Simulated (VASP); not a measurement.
# Co3W (Pm-3m) in VASP: further runs, part 2 of 2

VASP 6.6.1. Earlier steps stand in the parts before.

## 4. Single point, PBEsol, collinear spin, ferromagnetic start (11.12 Å³/atom)

This run uses another cell than the first one, of 11.12 Å³/atom.

The input, INCAR:

```
SYSTEM = Co3W
ALGO = Fast
EDIFF = 1E-7
ENCUT = 520
GGA = PS
ISIF = 2
ISMEAR = -1
ISPIN = 2
LASPH = .TRUE.
LCHARG = .FALSE.
LMAXMIX = 4
LORBIT = 11
LREAL = .FALSE.
LWAVE = .FALSE.
MAGMOM = 0 2 2 2
NBANDS = 32
NELM = 150
PREC = Accurate
SIGMA = 0.05
```

The input, KPOINTS:

```
k-points
0
G
  8 8 8
  0 0 0
```

The input, POSCAR:

```
Co3W
1.0
    3.5429335404      0.0000000000      0.0000000000
    0.0000000000      3.5429335404      0.0000000000
    0.0000000000      0.0000000000      3.5429335404
W Co
1 3
Direct
    0.0000000000      0.0000000000      0.0000000000
    0.0000000000      0.5000000000      0.5000000000
    0.5000000000      0.0000000000      0.5000000000
    0.5000000000      0.5000000000      0.0000000000
```

Potentials or basis: VASP PAW PBE potentials, release 64 (W_sv, Co).

Run with:

```
cat potpaw_PBE.64/W_sv/POTCAR potpaw_PBE.64/Co/POTCAR > POTCAR
mpirun -np 1 vasp_std > vasp.out
```

OUTCAR:

```text
SYSTEM = Co3W
   EDIFF = 1E-7
   ENCUT = 520
   GGA = PS
   ISIF = 2
   ISMEAR = -1
   ISPIN = 2
   LASPH = .TRUE.
   LORBIT = 11
   LREAL = .FALSE.
   NELM = 150
   PREC = Accurate

 ion  position               nearest neighbor table
   1  0.000  0.000  0.000-   2 2.51   3 2.51   4 2.51   2 2.51   3 2.51   2 2.51   4 2.51   2 2.51
                             3 2.51   4 2.51   3 2.51   4 2.51
   2  0.000  0.500  0.500-   1 2.51   3 2.51   4 2.51   1 2.51   4 2.51   1 2.51   3 2.51   1 2.51
                             3 2.51   4 2.51   4 2.51   3 2.51
   3  0.500  0.000  0.500-   1 2.51   2 2.51   4 2.51   1 2.51   4 2.51   2 2.51   4 2.51   4 2.51
                             1 2.51   2 2.51   1 2.51   2 2.51
   4  0.500  0.500  0.000-   1 2.51   2 2.51   3 2.51   2 2.51   3 2.51   1 2.51   3 2.51   3 2.51
                             1 2.51   2 2.51   2 2.51   1 2.51

  LATTYP: Found a simple cubic cell.
 ALAT       =     3.5429335404

  Lattice vectors:

 A1 = (   3.5429335404,   0.0000000000,   0.0000000000)
 A2 = (   0.0000000000,   3.5429335404,   0.0000000000)
 A3 = (   0.0000000000,   0.0000000000,   3.5429335404)

Analysis of symmetry for initial positions (statically):
[... 1891 lines left out ...]
  --------------------------------------------------------------------------------------
  -------------------------------------------------------------------------------------
  Total        0.4652776      0.4652776      0.4652776      0.0000000     -0.0000000      0.0000000
  in kB       16.7623051     16.7623051     16.7623051      0.0000000     -0.0000000      0.0000000
  external PRESSURE =      16.7623051 kB  Pullay stress =       0.0000000 kB

 VOLUME and BASIS-vectors are now :
 -----------------------------------------------------------------------------
  energy-cutoff  :      520.00
  volume of cell :       44.47
      direct lattice vectors                 reciprocal lattice vectors
     3.542933540  0.000000000  0.000000000     0.282251978  0.000000000  0.000000000
     0.000000000  3.542933540  0.000000000     0.000000000  0.282251978  0.000000000
     0.000000000  0.000000000  3.542933540     0.000000000  0.000000000  0.282251978

 POSITION                                       TOTAL-FORCE (eV/Angst)
 -----------------------------------------------------------------------------------
      0.00000      0.00000      0.00000         0.000000      0.000000      0.000000
      0.00000      1.77147      1.77147         0.000000      0.000000      0.000000
      1.77147      0.00000      1.77147         0.000000      0.000000      0.000000
      1.77147      1.77147      0.00000         0.000000      0.000000      0.000000
 -----------------------------------------------------------------------------------
    total drift:                                0.000000      0.000000      0.000000

  FREE ENERGIE OF THE ION-ELECTRON SYSTEM (eV)
  ---------------------------------------------------
  free  energy   TOTEN  =       -37.4085138074 eV

  energy  without entropy=      -37.3820188859  energy(sigma->0) =      -37.39526635

 total charge

# of ion       s       p       d       tot
------------------------------------------
    1        2.457   6.350   3.324  12.131
    2        0.526   0.623   7.396   8.545
    3        0.526   0.623   7.396   8.545
    4        0.526   0.623   7.396   8.545
--------------------------------------------------
tot          4.034   8.217  25.514  37.765

 magnetization (x)

# of ion       s       p       d       tot
------------------------------------------
    1       -0.003  -0.008  -0.067  -0.078
    2       -0.002  -0.007   0.210   0.201
    3       -0.002  -0.007   0.210   0.201
    4       -0.002  -0.007   0.210   0.201
--------------------------------------------------
tot         -0.009  -0.031   0.564   0.525
```

It took 1.7 min on 1 thread of AMD EPYC 9R14 (Zen 4), shared host; peak memory 0.18 GiB.

What came out:

```
Free energy                                           : -37.4085 eV
Pressure                                              : 1.7 GPa
Net moment                                            : 0.51 μB per cell
Site moments                                          : W -0.08; Co +0.20 μB
Valence electrons inside the program's atomic spheres : W 12.13; Co 8.54
```

Levels at points of the mesh, in eV from the Fermi level:
Spin up:
```
           k point  band 17  band 18  band 19  band 20  band 21  band 22  band 23  band 24  band 25  band 26
(0.00, 0.00, 0.00)    -0.12     0.20     0.20     0.20     1.91     1.91     2.78     2.78     2.78     3.36
(0.50, 0.00, 0.00)    -1.21    -1.21    -1.15    -0.38    -0.07    -0.07     0.20     1.02     1.25     3.19
(0.50, 0.50, 0.00)    -1.54    -1.30    -1.30    -1.11    -0.88     0.59     0.59     1.08     1.70     1.70
(0.50, 0.50, 0.50)    -0.57    -0.05    -0.05    -0.05     0.20     0.20     0.20     1.56     1.56     1.56
```
Spin down:
| k point | band 18 | band 19 | band 20 | band 21 | band 22 | band 23 |
| --- | --- | --- | --- | --- | --- | --- |
| (0.00, 0.00, 0.00) | 0.51 | 0.51 | 0.51 | 2.01 | 2.01 | 2.77 |
| (0.50, 0.00, 0.00) | -1.00 | -0.96 | -0.22 | 0.06 | 0.06 | 0.51 |
| (0.50, 0.50, 0.00) | -1.16 | -1.16 | -0.96 | -0.59 | 0.71 | 0.71 |
| (0.50, 0.50, 0.50) | 0.18 | 0.18 | 0.18 | 0.23 | 0.23 | 0.23 |

Caveat: the PAW data sets were made with another functional, which shifts forces and pressure a little; spin-orbit coupling is left out, which moves the levels of the heavy elements.

## 5. Single point, PBEsol, collinear spin, ferromagnetic start

This run uses another cell than the first one, of 11.34 Å³/atom.

The input, INCAR:

```
PREC = Accurate ; ENCUT = 520
EDIFF = 1E-6 ; ISMEAR = -1
SIGMA = 0.05 ; LREAL = F
LASPH = T ; NELM = 150
ALGO = Fast ; ISIF = 2
LWAVE = F ; LCHARG = F
ISPIN = 2 ; MAGMOM = 0 2 2 2
LORBIT = 11 ; LMAXMIX = 4
GGA = PS ; NBANDS = 32
```

The input, KPOINTS:

```
regular mesh
0
Gamma
  8 8 8
```

The input, POSCAR:

```
Co3W
1.0
    3.5668730067      0.0000000000      0.0000000000
    0.0000000000      3.5668730067      0.0000000000
    0.0000000000      0.0000000000      3.5668730067
W Co
1 3
Direct
    0.0000000000      0.0000000000      0.0000000000
    0.0000000000      0.5000000000      0.5000000000
    0.5000000000      0.0000000000      0.5000000000
    0.5000000000      0.5000000000      0.0000000000
```

Run with:

```
cat potpaw_PBE.64/W_sv/POTCAR potpaw_PBE.64/Co/POTCAR > POTCAR
mpirun -np 1 vasp_std > vasp.out
```

Run time: 92 s. Hardware: 1 thread of AMD EPYC 9R14 (Zen 4), shared host; peak memory 0.19 GiB.

Results (log left out):

- Free energy: -37.4008 eV
- Pressure: -4.3 GPa
- Net moment: 0.58 μB per cell
- Site moments: W -0.09; Co +0.23 μB
- Valence electrons inside the program's atomic spheres: W 12.08; Co 8.50

Levels at points of the mesh, in eV from the Fermi level:
Spin up:
```csv
k point,band 19,band 20,band 21,band 22,band 23,band 24
"(0.00, 0.00, 0.00)",0.16,0.16,1.85,1.85,2.73,2.73
"(0.50, 0.00, 0.00)",-1.13,-0.38,-0.07,-0.07,0.17,0.98
"(0.50, 0.50, 0.00)",-1.27,-1.09,-0.88,0.57,0.57,1.06
"(0.50, 0.50, 0.50)",-0.07,-0.07,0.18,0.18,0.18,1.50
```
Spin down:
| k point | band 18 | band 19 | band 20 | band 21 | band 22 | band 23 |
| --- | --- | --- | --- | --- | --- | --- |
| (0.00, 0.00, 0.00) | 0.52 | 0.52 | 0.52 | 1.97 | 1.97 | 2.72 |
| (0.50, 0.00, 0.00) | -0.95 | -0.91 | -0.19 | 0.07 | 0.07 | 0.53 |
| (0.50, 0.50, 0.00) | -1.11 | -1.11 | -0.91 | -0.54 | 0.71 | 0.71 |
| (0.50, 0.50, 0.50) | 0.16 | 0.16 | 0.16 | 0.25 | 0.25 | 0.25 |

Caveat: the cell stands under tension; the PAW data sets were made with another functional, which shifts forces and pressure a little; spin-orbit coupling is left out, which moves the levels of the heavy elements.

## 6. Overview

| cell | gap on the mesh (eV) | pressure (GPa) | moment (μB) |
| --- | --- | --- | --- |
| a = 3.494 Å, 4 atoms | none | 16.1 | 0.28 |
| a = 3.519 Å, 4 atoms | none | 8.4 | 0.40 |
| a = 3.543 Å, 4 atoms | none | 1.7 | 0.51 |
| a = 3.567 Å, 4 atoms | none | -4.3 | 0.58 |

Alike in all rows: task single point; level PBEsol; potentials or basis VASP PAW PBE potentials, release 64 (W_sv, Co); spin collinear, ferromagnetic start; k mesh 8 × 8 × 8; cutoff (eV) 520; smearing fermi-dirac 0.05 eV.

Caveats: the PAW data sets were made with another functional, which shifts forces and pressure a little; spin-orbit coupling is left out, which moves the levels of the heavy elements; the cell stands under pressure (at least some runs); the cell stands under tension (at least some runs).

Total energies depend on the potentials used, so only differences within one code and one set of settings carry meaning.
